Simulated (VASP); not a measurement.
# TlBi3 (Pm-3m) in VASP: a series of runs

Runs on TlBi3. Level: r2SCAN. Tasks: single point.

Everything below comes from runs of VASP 6.6.1. Logs are shortened: lines on timing, memory, paths and dates and some standing lists are left out, and cuts for length are marked.

**1. The crystal as given**

Symmetry: Pm-3m, No. 221, cubic system. The conventional cell has a = 5.035 Å, b = 5.035 Å, c = 5.035 Å, α = 90.00°, β = 90.00°, γ = 90.00°. Tl (site symmetry m-3m) has 12 Bi at 3.56 Å as nearest neighbours. Bi (site symmetry 4/mmm) has 4 Tl at 3.56 Å and 8 Bi at 3.56 Å as nearest neighbours.

The cell comes from a database or a generator and needn't be the stable form of this composition.

**2. Single point, r2SCAN**

POSCAR reads:

```
TlBi3
1.0
    5.0351450000      0.0000000000      0.0000000000
    0.0000000000      5.0351450000      0.0000000000
    0.0000000000      0.0000000000      5.0351450000
Tl Bi
1 3
Direct
    0.0000000000      0.0000000000      0.0000000000
    0.0000000000      0.5000000000      0.5000000000
    0.5000000000      0.0000000000      0.5000000000
    0.5000000000      0.5000000000      0.0000000000
```

INCAR.step1 reads:

```
SYSTEM = TlBi3
ALGO = Normal ; EDIFF = 1E-4
ENCUT = 520 ; GGA = PE
ISMEAR = -1 ; LASPH = .TRUE.
LCHARG = .FALSE. ; LREAL = .FALSE.
LWAVE = .TRUE. ; NBANDS = 37
NELM = 100 ; PREC = Accurate
SIGMA = 0.3
```

INCAR.step2 reads:

```
SYSTEM = TlBi3
ALGO = Normal ; EDIFF = 1E-6
ENCUT = 520 ; ISIF = 2
ISMEAR = -1 ; ISTART = 1
LASPH = .TRUE. ; LCHARG = .FALSE.
LMIXTAU = .TRUE. ; LREAL = .FALSE.
LWAVE = .FALSE. ; METAGGA = R2SCAN
NBANDS = 37 ; NELM = 100
PREC = Accurate ; SIGMA = 0.3
```

KPOINTS reads:

```
k-points
0
G
  4 4 4
  0 0 0
```

Potentials or basis: VASP PAW PBE potentials, release 64 (Tl_d, Bi_d).

The run is started by

```console
$ cat potpaw_PBE.64/Tl_d/POTCAR potpaw_PBE.64/Bi_d/POTCAR > POTCAR
$ cp INCAR.step1 INCAR
$ mpirun -np 1 vasp_std > vasp.out
$ cp INCAR.step2 INCAR
$ mpirun -np 1 vasp_std > vasp.out
```

OUTCAR:

```text
SYSTEM = TlBi3
   EDIFF = 1E-6
   ENCUT = 520
   ISIF = 2
   ISMEAR = -1
   ISTART = 1
   LASPH = .TRUE.
   LREAL = .FALSE.
   METAGGA = R2SCAN
   NELM = 100
   PREC = Accurate

 ion  position               nearest neighbor table
   1  0.000  0.000  0.000-   2 3.56   3 3.56   4 3.56   2 3.56   3 3.56   2 3.56   4 3.56   2 3.56
                             3 3.56   4 3.56   3 3.56   4 3.56
   2  0.000  0.500  0.500-   1 3.56   3 3.56   4 3.56   1 3.56   4 3.56   1 3.56   3 3.56   1 3.56
                             3 3.56   4 3.56   4 3.56   3 3.56
   3  0.500  0.000  0.500-   1 3.56   2 3.56   4 3.56   1 3.56   4 3.56   2 3.56   4 3.56   4 3.56
                             1 3.56   2 3.56   1 3.56   2 3.56
   4  0.500  0.500  0.000-   1 3.56   2 3.56   3 3.56   2 3.56   3 3.56   1 3.56   3 3.56   3 3.56
                             1 3.56   2 3.56   2 3.56   1 3.56

  LATTYP: Found a simple cubic cell.
 ALAT       =     5.0351450000

  Lattice vectors:

 A1 = (   5.0351450000,   0.0000000000,   0.0000000000)
 A2 = (   0.0000000000,   5.0351450000,   0.0000000000)
 A3 = (   0.0000000000,   0.0000000000,   5.0351450000)

Analysis of symmetry for initial positions (statically):
=====================================================================
 Subroutine PRICEL returns:
 Original cell was already a primitive cell.

 Routine SETGRP: Setting up the symmetry group for a
 simple cubic supercell.

 Subroutine GETGRP returns: Found 48 space group operations
 (whereof 48 operations were pure point group operations)
 out of a pool of 48 trial point group operations.

The static configuration has the point symmetry O_h .

Analysis of symmetry for dynamics (positions and initial velocities):
=====================================================================
 Subroutine PRICEL returns:
 Original cell was already a primitive cell.

 Routine SETGRP: Setting up the symmetry group for a
 simple cubic supercell.

 Subroutine GETGRP returns: Found 48 space group operations
 (whereof 48 operations were pure point group operations)
 out of a pool of 48 trial point group operations.

The dynamic configuration has the point symmetry O_h .

 Subroutine INISYM returns: Found 48 space group operations
 (whereof 48 operations are pure point group operations),
 and found     1 'primitive' translations

----------------------------------------------------------------------------------------

                                     Primitive cell

  volume of cell :     127.6544

  direct lattice vectors                    reciprocal lattice vectors
     5.035145000  0.000000000  0.000000000     0.198604012  0.000000000  0.000000000
     0.000000000  5.035145000  0.000000000     0.000000000  0.198604012  0.000000000
     0.000000000  0.000000000  5.035145000     0.000000000  0.000000000  0.198604012

  length of vectors
     5.035145000  5.035145000  5.035145000     0.198604012  0.198604012  0.198604012

  position of ions in fractional coordinates (direct lattice)
     0.000000000  0.000000000  0.000000000
     0.000000000  0.500000000  0.500000000
     0.500000000  0.000000000  0.500000000
     0.500000000  0.500000000  0.000000000

  ion indices of the primitive-cell ions
   primitive index   ion index
                 1           1
                 2           2
                 3           3
                 4           4

----------------------------------------------------------------------------------------

 KPOINTS: k-points

Automatic generation of k-mesh.
 Grid dimensions read from file:
 generate k-points for:    4    4    4

 Generating k-lattice:

  Cartesian coordinates                     Fractional coordinates (reciprocal lattice)
     0.049651003  0.000000000  0.000000000     0.250000000  0.000000000  0.000000000
     0.000000000  0.049651003  0.000000000     0.000000000  0.250000000  0.000000000
     0.000000000  0.000000000  0.049651003     0.000000000  0.000000000  0.250000000

  Length of vectors
     0.049651003  0.049651003  0.049651003

  Shift w.r.t. Gamma in fractional coordinates (k-lattice)
     0.000000000  0.000000000  0.000000000

 Subroutine IBZKPT returns following result:
 ===========================================

 Found     10 irreducible k-points:

 Following reciprocal coordinates:
            Coordinates               Weight
  0.000000  0.000000  0.000000      1.000000
  0.250000  0.000000  0.000000      6.000000
  0.500000  0.000000  0.000000      3.000000
  0.250000  0.250000  0.000000     12.000000
  0.500000  0.250000  0.000000     12.000000
  0.500000  0.500000  0.000000      3.000000
  0.250000  0.250000  0.250000      8.000000
  0.500000  0.250000  0.250000     12.000000
  0.500000  0.500000  0.250000      6.000000
  0.500000  0.500000  0.500000      1.000000
   k-points           NKPTS =     10   k-points in BZ     NKDIM =     10   number of bands    NBANDS=     37
   number of dos      NEDOS =    301   number of ions     NIONS =      4
   total plane-waves  NPLWV =  64000
   dimension x,y,z NGX =    40 NGY =   40 NGZ =   40
   dimension x,y,z NGXF=    80 NGYF=   80 NGZF=   80
   ions per type =               1   3
   NGX,Y,Z   is equivalent  to a cutoff of  13.21, 13.21, 13.21 a.u.
   NGXF,Y,Z  is equivalent  to a cutoff of  26.41, 26.41, 26.41 a.u.
 SYSTEM =  TlBi3
   PREC   = accura    normal or accurate (medium, high low for compatibility)
   ISTART =      1    job   : 0-new  1-cont  2-samecut
   ICHARG =      0    charge: 1-file 2-atom 10-const
   ISPIN  =      1    spin polarized calculation?
   LNONCOLLINEAR =      F non collinear calculations
   LSORBIT =      F    spin-orbit coupling
   LASPH  =      T    aspherical Exc in radial PAW
   ENCUT  =  520.0 eV  38.22 Ry    6.18 a.u.   9.36  9.36  9.36*2*pi/ulx,y,z
   NELM   =    100;   NELMIN=  2; NELMDL=  0     # of ELM steps
   EDIFF  = 0.1E-05   stopping-criterion for ELM
   LREAL  =      F    real-space projection
   EDIFFG = 0.1E-04   stopping-criterion for IOM
   NSW    =      0    number of steps for IOM
   IBRION =     -1    ionic relax: 0-MD 1-quasi-New 2-CG
   NFREE  =      0    steps in history (QN), initial steepest desc. (CG)
   ISIF   =      2    stress and relaxation
   ISYM   =      2    0-nonsym 1-usesym 2-fastsym
   POTIM  = 0.5000    time-step for ionic-motion
   TEBEG  =    0.0;   TEEND  =   0.0 temperature during run
   PSTRESS=    0.0 pullay stress
   NELECT =      58.0000    total number of electrons
   NUPDOWN=      -1.0000    fix difference up-down
   EMIN   =  10.00;   EMAX   =-10.00  energy-range for DOS
   EFERMI =   0.00;   METHOD = LEGACY
   ISMEAR =    -1;   SIGMA  =   0.30  broadening in eV -4-tet -1-fermi 0-gaus
   EFERMI_NEDOS =   21; number of points for ismear=-14 and -15
   IALGO  =     38    algorithm
   IMIX   =      4    mixing-type and parameters
     AMIX     =   0.40;   BMIX     =  1.00
     AMIX_MAG =   1.60;   BMIX_MAG =  1.00
  volume/ion in A,a.u.               =      31.91       215.36
  Fermi-wavevector in a.u.,A,eV,Ry     =   1.258555  2.378324 21.551092  1.583961
  Thomas-Fermi vector in A             =   2.392159
   LORBIT       =      0    0 simple, 1 ext, 2 COOP (PROOUT), +10 PAW based schemes
   METAGGA = R2SCAN    functional components
   LHFCALC =     F    Hartree Fock is set to
   AEXX    =    0.0000 exact exchange contribution
   IVDW    =     0    specifies the selected vdW correction
   LEPSILON=     F    determine dielectric tensor
   LRPA    =     F    only Hartree local field effects (RPA)
 non-spin polarized calculation
  energy-cutoff  :      520.00
  volume of cell :      127.65
 maximum number of plane-waves:      3468
 NGX is ok and might be reduce to    40
   NGX = 19   NGY = 19   NGZ = 19

 number of electron      58.0000036 magnetization

 Free energy of the ion-electron system (eV)
  ---------------------------------------------------
  ext. energy  EPLUGINS =         0.00000000
  ---------------------------------------------------
  free energy    TOTEN  =      -228.42593279 eV

  energy without entropy =     -227.71862139  energy(sigma->0) =     -228.07227709

 E-fermi :   6.9793     XC(G=0): -10.7471

 val. band max:        6.9242436904   @ k =   0.5000   0.2500   0.0000
 cond. band min:       7.5347930248   @ k =   0.0000   0.0000   0.0000
 fundamental gap:      0.6105493344
 Fermi energy:         6.9793470257

 k-point     1 :       0.0000    0.0000    0.0000
  band No.  band energies     occupation
      1     -16.6887      2.00000
      2     -16.6887      2.00000
      3     -16.6887      2.00000
      4     -16.6745      2.00000
      5     -16.5956      2.00000
      6     -16.5956      2.00000
[... 29 lines left out ...]
     36      12.3674      0.00000
     37      13.3333      0.00000

 k-point     2 :       0.2500    0.0000    0.0000
  band No.  band energies     occupation
      1     -16.6858      2.00000
      2     -16.6595      2.00000
      3     -16.6595      2.00000
      4     -16.6585      2.00000
      5     -16.5942      2.00000
      6     -16.5804      2.00000
[... 29 lines left out ...]
     36      12.4432      0.00000
     37      12.8853      0.00000

 k-point     3 :       0.5000    0.0000    0.0000
  band No.  band energies     occupation
      1     -16.6828      2.00000
      2     -16.6339      2.00000
      3     -16.5942      2.00000
      4     -16.5942      2.00000
      5     -16.5919      2.00000
      6     -16.5916      2.00000
[... 29 lines left out ...]
     36      11.2193      0.00000
     37      13.9767      0.00000

 k-point     4 :       0.2500    0.2500    0.0000
  band No.  band energies     occupation
      1     -16.6630      2.00000
      2     -16.6563      2.00000
      3     -16.6510      2.00000
      4     -16.6351      2.00000
      5     -16.5912      2.00000
      6     -16.5735      2.00000
[... 29 lines left out ...]
     36      13.3255      0.00000
     37      13.3862      0.00000

 k-point     5 :       0.5000    0.2500    0.0000
  band No.  band energies     occupation
      1     -16.6558      2.00000
      2     -16.6300      2.00000
      3     -16.6195      2.00000
      4     -16.6044      2.00000
      5     -16.5916      2.00000
      6     -16.5828      2.00000
[... 29 lines left out ...]
     36      11.7639      0.00000
     37      15.6292      0.00000

 k-point     6 :       0.5000    0.5000    0.0000
  band No.  band energies     occupation
      1     -16.6334      2.00000
      2     -16.6334      2.00000
      3     -16.6067      2.00000
      4     -16.5932      2.00000
      5     -16.5849      2.00000
      6     -16.5824      2.00000
[... 29 lines left out ...]
     36      12.4170      0.00000
     37      14.9032      0.00000

 k-point     7 :       0.2500    0.2500    0.2500
  band No.  band energies     occupation
      1     -16.6619      2.00000
      2     -16.6436      2.00000
      3     -16.6436      2.00000
      4     -16.6196      2.00000
      5     -16.5858      2.00000
      6     -16.5858      2.00000
[... 29 lines left out ...]
     36      12.7683      0.00000
     37      13.5897      0.00000

 k-point     8 :       0.5000    0.2500    0.2500
  band No.  band energies     occupation
      1     -16.6507      2.00000
      2     -16.6243      2.00000
      3     -16.6232      2.00000
      4     -16.6125      2.00000
      5     -16.6116      2.00000
      6     -16.5924      2.00000
[... 29 lines left out ...]
     36      12.1118      0.00000
     37      14.8448      0.00000

 k-point     9 :       0.5000    0.5000    0.2500
  band No.  band energies     occupation
      1     -16.6350      2.00000
      2     -16.6350      2.00000
      3     -16.6294      2.00000
      4     -16.6141      2.00000
      5     -16.6141      2.00000
      6     -16.6039      2.00000
[... 29 lines left out ...]
     36      12.6639      0.00000
     37      15.3281      0.00000

 k-point    10 :       0.5000    0.5000    0.5000
  band No.  band energies     occupation
      1     -16.6411      2.00000
      2     -16.6411      2.00000
      3     -16.6411      2.00000
      4     -16.6242      2.00000
      5     -16.6242      2.00000
      6     -16.6242      2.00000
[... 29 lines left out ...]
     36      13.2545      0.00000
     37      15.3569      0.00000

------------------------ aborting loop because EDIFF is reached ----------------------------------------

  FORCE on cell =-STRESS in cart. coord.  units (eV):
  Direction    XX          YY          ZZ          XY          YZ          ZX
  --------------------------------------------------------------------------------------
  -------------------------------------------------------------------------------------
  Total       -0.0579353     -0.0579353     -0.0579353     -0.0000000     -0.0000000      0.0000000
  in kB       -0.7271400     -0.7271400     -0.7271400     -0.0000000     -0.0000000      0.0000000
  external PRESSURE =      -0.7271400 kB  Pullay stress =       0.0000000 kB

 VOLUME and BASIS-vectors are now :
 -----------------------------------------------------------------------------
  energy-cutoff  :      520.00
  volume of cell :      127.65
      direct lattice vectors                 reciprocal lattice vectors
     5.035145000  0.000000000  0.000000000     0.198604012  0.000000000  0.000000000
     0.000000000  5.035145000  0.000000000     0.000000000  0.198604012  0.000000000
     0.000000000  0.000000000  5.035145000     0.000000000  0.000000000  0.198604012

 POSITION                                       TOTAL-FORCE (eV/Angst)
 -----------------------------------------------------------------------------------
      0.00000      0.00000      0.00000         0.000000      0.000000      0.000000
      0.00000      2.51757      2.51757         0.000000      0.000000      0.000000
      2.51757      0.00000      2.51757         0.000000      0.000000      0.000000
      2.51757      2.51757      0.00000         0.000000      0.000000      0.000000
 -----------------------------------------------------------------------------------
    total drift:                               -0.000000     -0.000000     -0.000000

  FREE ENERGIE OF THE ION-ELECTRON SYSTEM (eV)
  ---------------------------------------------------
  free  energy   TOTEN  =      -228.4259327905 eV

  energy  without entropy=     -227.7186213916  energy(sigma->0) =     -228.07227709
```

Run time: 86 s. Hardware: 1 thread of Intel Xeon Platinum 8375C at 2.90GHz (Ice Lake), shared host; peak memory 0.27 GiB.

What came out:

| Quantity | Value |
| --- | --- |
| Free energy | -228.4259 eV |
| Pressure | -0.1 GPa |
| Band gap on the k mesh | none (metal or under the smearing width) |

Levels at points of the mesh, in eV from the Fermi level:
```tsv
k point	band 25	band 26	band 27	band 28	band 29	band 30	band 31	band 32	band 33	band 34
(0.00, 0.00, 0.00)	-3.96	-3.96	-3.96	0.56	0.56	0.56	1.89	1.89	1.89	5.14
(0.50, 0.00, 0.00)	-2.56	-2.56	-1.69	-1.69	-0.59	-0.55	1.05	2.11	2.34	2.34
(0.50, 0.50, 0.00)	-2.70	-1.71	-1.71	-1.34	-1.00	-0.72	-0.72	1.64	3.38	3.61
(0.50, 0.50, 0.50)	-5.26	-4.52	-4.52	-4.52	3.53	3.53	3.63	3.63	3.63	6.28
```

Caveat: the PAW data sets were made with another functional, which shifts forces and pressure a little; spin-orbit coupling is left out, which moves the levels of the heavy elements.

**3. Single point, r2SCAN**

POSCAR is that of step 2.

INCAR.step1 reads:

```
SYSTEM = TlBi3
ALGO     = Normal         ! electronic algorithm
EDIFF    = 1E-4           ! SCF threshold, eV
ENCUT    = 520            ! plane-wave cutoff, eV
GGA      = PE             ! functional
ISMEAR   = -1             ! smearing method
LASPH    = .TRUE.         ! aspherical terms in the spheres
LCHARG   = .FALSE.        ! write CHGCAR
LREAL    = .FALSE.        ! projectors in reciprocal space
LWAVE    = .TRUE.         ! write WAVECAR
NBANDS   = 37             ! bands
NELM     = 100            ! most SCF steps
PREC     = Accurate       ! precision mode
SIGMA    = 0.05           ! smearing width, eV
```

INCAR.step2 reads:

```
SYSTEM = TlBi3
ALGO     = Normal         ! electronic algorithm
EDIFF    = 1E-6           ! SCF threshold, eV
ENCUT    = 520            ! plane-wave cutoff, eV
ISIF     = 2              ! what is computed and relaxed
ISMEAR   = -1             ! smearing method
ISTART   = 1            
LASPH    = .TRUE.         ! aspherical terms in the spheres
LCHARG   = .TRUE.         ! write CHGCAR
LELF     = .TRUE.         ! ELF
LMIXTAU  = .TRUE.       
LREAL    = .FALSE.        ! projectors in reciprocal space
LVHAR    = .TRUE.       
LWAVE    = .FALSE.        ! write WAVECAR
METAGGA  = R2SCAN         ! meta-GGA
NBANDS   = 37             ! bands
NELM     = 100            ! most SCF steps
PREC     = Accurate       ! precision mode
SIGMA    = 0.05           ! smearing width, eV
```

KPOINTS is that of step 2.

Potentials or basis: VASP PAW PBE potentials, release 64 (Tl_d, Bi_d).

The run is started by

```console
$ cat potpaw_PBE.64/Tl_d/POTCAR potpaw_PBE.64/Bi_d/POTCAR > POTCAR
$ cp INCAR.step1 INCAR
$ mpirun -np 1 vasp_std > vasp.out
$ cp INCAR.step2 INCAR
$ mpirun -np 1 vasp_std > vasp.out
```

Run time: 95 s. Hardware: 1 thread of Intel Xeon Platinum 8375C at 2.90GHz (Ice Lake), shared host; peak memory 0.26 GiB.

Results (log left out):

```
Free energy            : -228.0015 eV
Pressure               : -0.6 GPa
Band gap on the k mesh : none (metal or under the smearing width)
```

Levels at points of the mesh, in eV from the Fermi level:
```tsv
k point	band 27	band 28	band 29	band 30	band 31	band 32
(0.00, 0.00, 0.00)	-3.82	0.70	0.70	0.70	2.03	2.03
(0.50, 0.00, 0.00)	-1.56	-1.56	-0.45	-0.39	1.19	2.23
(0.50, 0.50, 0.00)	-1.57	-1.20	-0.84	-0.57	-0.57	1.74
(0.50, 0.50, 0.50)	-4.39	-4.39	3.70	3.70	3.78	3.78
```

Caveat: the PAW data sets were made with another functional, which shifts forces and pressure a little; spin-orbit coupling is left out, which moves the levels of the heavy elements.
